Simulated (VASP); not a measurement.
# MnCO3 (R-3c) in VASP: single point with r2SCAN

Aim: the single point of MnCO3 with r2SCAN.

Everything below comes from runs of VASP 6.6.1. Logs are shortened: lines on timing, memory, paths and dates and some standing lists are left out, and cuts for length are marked.

**1. The cell of the first run**

It takes space group R-3c (No. 167, trigonal). The conventional cell has a = 4.786 Å, b = 4.786 Å, c = 15.685 Å, α = 90.00°, β = 90.00°, γ = 120.00°. Within 2.9 Å of Mn (site symmetry -3) lie 6 O at 2.20 Å. C (site symmetry 32) has 3 O at 1.29 Å within 1.7 Å. Within 1.7 Å of O (site symmetry 2) lie 1 C at 1.29 Å.

**2. Single point, r2SCAN**

Contents of POSCAR:

```
MnCO3
1.0
    2.3930044800      1.3816053700      5.2282109200
   -2.3930044800      1.3816053700      5.2282109200
    0.0000000000     -2.7632007200      5.2282109200
Mn C O
2 2 6
Direct
    0.0000000000      0.0000000000      0.0000000000
    0.5000000000      0.5000000000      0.5000000000
    0.2500000000      0.2500000000      0.2500000000
    0.7500000000      0.7500000000      0.7500000000
    0.5195000000      0.9805000000      0.2500000000
    0.2500000000      0.5195000000      0.9805000000
    0.9805000000      0.2500000000      0.5195000000
    0.4805000000      0.0195000000      0.7500000000
    0.7500000000      0.4805000000      0.0195000000
    0.0195000000      0.7500000000      0.4805000000
```

Contents of INCAR.step1:

```
ALGO = Normal ; EDIFF = 1E-5
ENCUT = 660 ; GGA = PE
GGA_COMPAT = F ; ISMEAR = -1
LASPH = T ; LCHARG = F
LREAL = F ; LWAVE = T
NBANDS = 48 ; NELM = 120
PREC = Accurate ; SIGMA = 0.1
```

Contents of INCAR.step2:

```
ALGO = Normal ; EDIFF = 1E-6
ENCUT = 660 ; GGA_COMPAT = F
ISIF = 2 ; ISMEAR = -1
ISTART = 1 ; LASPH = T
LCHARG = F ; LMIXTAU = T
LREAL = F ; LWAVE = F
METAGGA = R2SCAN ; NBANDS = 48
NELM = 120 ; PREC = Accurate
SIGMA = 0.1
```

Contents of KPOINTS:

```
k-points
0
Gamma
  7 7 7
```

Potentials or basis: VASP PAW PBE potentials, release 64 (Mn_sv, C, O).

The run is started by

```bash
> cat potpaw_PBE.64/Mn_sv/POTCAR potpaw_PBE.64/C/POTCAR potpaw_PBE.64/O/POTCAR > POTCAR
> cp INCAR.step1 INCAR
> mpirun -np 1 vasp_std > vasp.out
> cp INCAR.step2 INCAR
> mpirun -np 1 vasp_std > vasp.out
```

OUTCAR:

```text
EDIFF = 1E-6
   ENCUT = 660
   ISIF = 2
   ISMEAR = -1
   ISTART = 1
   LASPH = T
   LREAL = F
   METAGGA = R2SCAN
   NELM = 120
   PREC = Accurate

 ion  position               nearest neighbor table
   1  0.000  0.000  0.000-   7 2.20  10 2.20   9 2.20   6 2.20   5 2.20   8 2.20
   2  0.500  0.500  0.500-   6 2.20   9 2.20   7 2.20  10 2.20   5 2.20   8 2.20
   3  0.250  0.250  0.250-   5 1.29   6 1.29   7 1.29
   4  0.750  0.750  0.750-   8 1.29   9 1.29  10 1.29
   5  0.520  0.980  0.250-   3 1.29   2 2.20   1 2.20
   6  0.250  0.520  0.980-   3 1.29   2 2.20   1 2.20
   7  0.980  0.250  0.520-   3 1.29   1 2.20   2 2.20
   8  0.480  0.020  0.750-   4 1.29   2 2.20   1 2.20
   9  0.750  0.480  0.020-   4 1.29   2 2.20   1 2.20
  10  0.020  0.750  0.480-   4 1.29   1 2.20   2 2.20

  LATTYP: Found a trigonal (rhomboedric) cell.
 ALAT       =     5.9135009312
 COS(alpha) =     0.6724874424

  Lattice vectors:

 A1 = (   2.3930044800,   1.3816053700,   5.2282109200)
 A2 = (  -2.3930044800,   1.3816053700,   5.2282109200)
 A3 = (   0.0000000000,  -2.7632007200,   5.2282109200)

Analysis of symmetry for initial positions (statically):
=====================================================================
 Subroutine PRICEL returns:
 Original cell was already a primitive cell.

 Routine SETGRP: Setting up the symmetry group for a
 trigonal (rhombohedral) supercell.

 Subroutine GETGRP returns: Found 12 space group operations
 (whereof  6 operations were pure point group operations)
 out of a pool of 12 trial point group operations.

The static configuration has the point symmetry S_6 .
 The point group associated with its full space group is D_3d.

Analysis of symmetry for dynamics (positions and initial velocities):
=====================================================================
 Subroutine PRICEL returns:
 Original cell was already a primitive cell.

 Routine SETGRP: Setting up the symmetry group for a
 trigonal (rhombohedral) supercell.

 Subroutine GETGRP returns: Found 12 space group operations
 (whereof  6 operations were pure point group operations)
 out of a pool of 12 trial point group operations.

The dynamic configuration has the point symmetry S_6 .
 The point group associated with its full space group is D_3d.

 Subroutine INISYM returns: Found 12 space group operations
 (whereof  6 operations are pure point group operations),
 and found     1 'primitive' translations

----------------------------------------------------------------------------------------

                                     Primitive cell

  volume of cell :     103.7124

  direct lattice vectors                    reciprocal lattice vectors
     2.393004480  1.381605370  5.228210920     0.208942359  0.120632905  0.063756596
    -2.393004480  1.381605370  5.228210920    -0.208942359  0.120632905  0.063756596
     0.000000000 -2.763200720  5.228210920     0.000000000 -0.241265810  0.063756827

  length of vectors
     5.913500931  5.913500931  5.913498765     0.249547812  0.249547812  0.249547840

  position of ions in fractional coordinates (direct lattice)
     0.000000000  0.000000000  0.000000000
     0.500000000  0.500000000  0.500000000
     0.250000000  0.250000000  0.250000000
     0.750000000  0.750000000  0.750000000
     0.519500000  0.980500000  0.250000000
     0.250000000  0.519500000  0.980500000
     0.980500000  0.250000000  0.519500000
     0.480500000  0.019500000  0.750000000
     0.750000000  0.480500000  0.019500000
     0.019500000  0.750000000  0.480500000

  ion indices of the primitive-cell ions
   primitive index   ion index
                 1           1
                 2           2
                 3           3
                 4           4
                 5           5
                 6           6
                 7           7
                 8           8
                 9           9
                10          10

----------------------------------------------------------------------------------------

 KPOINTS: k-points

Automatic generation of k-mesh.
 Grid dimensions read from file:
 generate k-points for:    7    7    7

 Generating k-lattice:

  Cartesian coordinates                     Fractional coordinates (reciprocal lattice)
     0.029848908  0.017233272  0.009108085     0.142857143  0.000000000  0.000000000
    -0.029848908  0.017233272  0.009108085     0.000000000  0.142857143  0.000000000
     0.000000000 -0.034466544  0.009108118     0.000000000  0.000000000  0.142857143

  Length of vectors
     0.035649687  0.035649687  0.035649691

  Shift w.r.t. Gamma in fractional coordinates (k-lattice)
     0.000000000  0.000000000  0.000000000

 Subroutine IBZKPT returns following result:
 ===========================================

 Found     44 irreducible k-points:

 Following reciprocal coordinates:
            Coordinates               Weight
  0.000000  0.000000  0.000000      1.000000
  0.142857  0.000000  0.000000      6.000000
  0.285714  0.000000  0.000000      6.000000
  0.428571  0.000000  0.000000      6.000000
  0.142857  0.142857  0.000000      6.000000
  0.285714  0.142857  0.000000     12.000000
[... 16 lines left out ...]
  0.285714  0.285714  0.142857      6.000000
  0.428571  0.285714  0.142857     12.000000
 [... further k-points ...]
   k-points           NKPTS =     44   k-points in BZ     NKDIM =     44   number of bands    NBANDS=     48
   number of dos      NEDOS =    301   number of ions     NIONS =     10
   total plane-waves  NPLWV = 125000
   dimension x,y,z NGX =    50 NGY =   50 NGZ =   50
   dimension x,y,z NGXF=   100 NGYF=  100 NGZF=  100
   ions per type =               2   2   6
   NGX,Y,Z   is equivalent  to a cutoff of  14.06, 14.06, 14.06 a.u.
   NGXF,Y,Z  is equivalent  to a cutoff of  28.11, 28.11, 28.11 a.u.
 SYSTEM =  unknown system
   PREC   = accura    normal or accurate (medium, high low for compatibility)
   ISTART =      1    job   : 0-new  1-cont  2-samecut
   ICHARG =      0    charge: 1-file 2-atom 10-const
   ISPIN  =      1    spin polarized calculation?
   LNONCOLLINEAR =      F non collinear calculations
   LSORBIT =      F    spin-orbit coupling
   LASPH  =      T    aspherical Exc in radial PAW
   ENCUT  =  660.0 eV  48.51 Ry    6.96 a.u.  12.39 12.39 12.39*2*pi/ulx,y,z
   NELM   =    120;   NELMIN=  2; NELMDL=  0     # of ELM steps
   EDIFF  = 0.1E-05   stopping-criterion for ELM
   LREAL  =      F    real-space projection
   EDIFFG = 0.1E-04   stopping-criterion for IOM
   NSW    =      0    number of steps for IOM
   IBRION =     -1    ionic relax: 0-MD 1-quasi-New 2-CG
   NFREE  =      0    steps in history (QN), initial steepest desc. (CG)
   ISIF   =      2    stress and relaxation
   ISYM   =      2    0-nonsym 1-usesym 2-fastsym
   POTIM  = 0.5000    time-step for ionic-motion
   TEBEG  =    0.0;   TEEND  =   0.0 temperature during run
   PSTRESS=    0.0 pullay stress
   NELECT =      74.0000    total number of electrons
   NUPDOWN=      -1.0000    fix difference up-down
   EMIN   =  10.00;   EMAX   =-10.00  energy-range for DOS
   EFERMI =   0.00;   METHOD = LEGACY
   ISMEAR =    -1;   SIGMA  =   0.10  broadening in eV -4-tet -1-fermi 0-gaus
   EFERMI_NEDOS =   21; number of points for ismear=-14 and -15
   IALGO  =     38    algorithm
   IMIX   =      4    mixing-type and parameters
     AMIX     =   0.40;   BMIX     =  1.00
     AMIX_MAG =   1.60;   BMIX_MAG =  1.00
  volume/ion in A,a.u.               =      10.37        69.99
  Fermi-wavevector in a.u.,A,eV,Ry     =   1.462879  2.764441 29.116679  2.140016
  Thomas-Fermi vector in A             =   2.579040
   LORBIT       =      0    0 simple, 1 ext, 2 COOP (PROOUT), +10 PAW based schemes
   METAGGA = R2SCAN    functional components
   LHFCALC =     F    Hartree Fock is set to
   AEXX    =    0.0000 exact exchange contribution
   IVDW    =     0    specifies the selected vdW correction
   LEPSILON=     F    determine dielectric tensor
   LRPA    =     F    only Hartree local field effects (RPA)
 non-spin polarized calculation
  energy-cutoff  :      660.00
  volume of cell :      103.71
 maximum number of plane-waves:      4012
 NGX is ok and might be reduce to    50
   NGX = 25   NGY = 25   NGZ = 25

 number of electron      74.0000002 magnetization

 Free energy of the ion-electron system (eV)
  ---------------------------------------------------
  ext. energy  EPLUGINS =         0.00000000
  ---------------------------------------------------
  free energy    TOTEN  =       -95.68572017 eV

  energy without entropy =      -95.22735217  energy(sigma->0) =      -95.45653617

 E-fermi :   5.0220     XC(G=0): -11.3766

 val. band max:        5.0190678572   @ k =   0.4286   0.2857   0.0000
 cond. band min:       5.0250263821   @ k =  -0.4286  -0.4286   0.1429
 fundamental gap:      0.0059585249
 Fermi energy:         5.0220279682

 k-point     1 :       0.0000    0.0000    0.0000
  band No.  band energies     occupation
      1     -76.6513      2.00000
      2     -76.6510      2.00000
      3     -44.2983      2.00000
      4     -44.2926      2.00000
      5     -44.1662      2.00000
      6     -44.1662      2.00000
[... 40 lines left out ...]
     47      15.0539      0.00000
     48      15.4083      0.00000

 k-point     2 :       0.1429    0.0000    0.0000
  band No.  band energies     occupation
      1     -76.6513      2.00000
      2     -76.6510      2.00000
      3     -44.2979      2.00000
      4     -44.2928      2.00000
      5     -44.1662      2.00000
      6     -44.1661      2.00000
[... 1114 lines left out ...]
 k-point    24 :       0.4286    0.2857    0.1429
  band No.  band energies     occupation
      1     -76.6512      2.00000
      2     -76.6510      2.00000
      3     -44.2966      2.00000
      4     -44.2940      2.00000
      5     -44.1663      2.00000
      6     -44.1651      2.00000
[... 40 lines left out ...]
     47      13.6231      0.00000
     48      13.9075      0.00000

 [... further k-points ...]

------------------------ aborting loop because EDIFF is reached ----------------------------------------

  FORCE on cell =-STRESS in cart. coord.  units (eV):
  Direction    XX          YY          ZZ          XY          YZ          ZX
  --------------------------------------------------------------------------------------
  -------------------------------------------------------------------------------------
  Total      -10.0070431    -10.0070467    -12.7343682     -0.0000000     -0.0000081      0.0000000
  in kB     -154.5914707   -154.5915265   -196.7239157     -0.0000000     -0.0001257      0.0000000
  external PRESSURE =    -168.6356376 kB  Pullay stress =       0.0000000 kB

 VOLUME and BASIS-vectors are now :
 -----------------------------------------------------------------------------
  energy-cutoff  :      660.00
  volume of cell :      103.71
      direct lattice vectors                 reciprocal lattice vectors
     2.393004480  1.381605370  5.228210920     0.208942359  0.120632905  0.063756596
    -2.393004480  1.381605370  5.228210920    -0.208942359  0.120632905  0.063756596
     0.000000000 -2.763200720  5.228210920     0.000000000 -0.241265810  0.063756827

 POSITION                                       TOTAL-FORCE (eV/Angst)
 -----------------------------------------------------------------------------------
      0.00000      0.00000      0.00000         0.000000      0.000000      0.000000
      0.00000      0.00001      7.84232         0.000000      0.000000      0.000000
      0.00000      0.00000      3.92116         0.000000     -0.000000      0.000000
      0.00000      0.00001     11.76347         0.000000      0.000000      0.000000
     -1.10318      1.38161      9.14937         1.143524      0.000000     -0.000000
     -0.64491     -1.64617      9.14937        -0.571762      0.990321      0.000000
      1.74809      0.26458      9.14937        -0.571762     -0.990321      0.000000
      1.10318     -1.38160      6.53526        -1.143524      0.000000     -0.000000
      0.64491      1.64618      6.53526         0.571762     -0.990321      0.000000
     -1.74809     -0.26457      6.53526         0.571762      0.990321      0.000000
 -----------------------------------------------------------------------------------
    total drift:                               -0.000000      0.000000      0.000000

  FREE ENERGIE OF THE ION-ELECTRON SYSTEM (eV)
  ---------------------------------------------------
  free  energy   TOTEN  =       -95.6857201741 eV

  energy  without entropy=      -95.2273521736  energy(sigma->0) =      -95.45653617
```

Run time: 35 min. Hardware: 1 thread of Intel Xeon Platinum 8488C (Sapphire Rapids), shared host; peak memory 0.52 GiB.

What came out:

```yaml
Free_energy: -95.6857 eV
Pressure: -16.9 GPa
Largest_force: 1.144 eV/Å
Band_gap_on_the_k_mesh: zero (bands 37 and 38 overlap by 0.13 eV)
```

Forces in eV/Å, atoms in the order of the input:
```
Mn   0.000  0.000  0.000
Mn   0.000  0.000  0.000
C    0.000  0.000  0.000
C    0.000  0.000  0.000
O    1.144  0.000  0.000
O   -0.572  0.990  0.000
O   -0.572 -0.990  0.000
O   -1.144  0.000  0.000
O    0.572 -0.990  0.000
O    0.572  0.990  0.000
```

Levels at points of the mesh, in eV from the Fermi level:
```tsv
k point	band 35	band 36	band 37	band 38	band 39	band 40	band 41	band 42
(0.00, 0.00, 0.00)	-0.24	-0.15	-0.15	-0.08	1.63	1.63	2.26	2.26
```

Caveat: the cell stands under tension; the PAW data sets were made with another functional, which shifts forces and pressure a little; the run has no spin polarisation; semilocal functionals often make such compounds metallic where correlation or magnetic order opens a gap, which also shifts bond lengths.
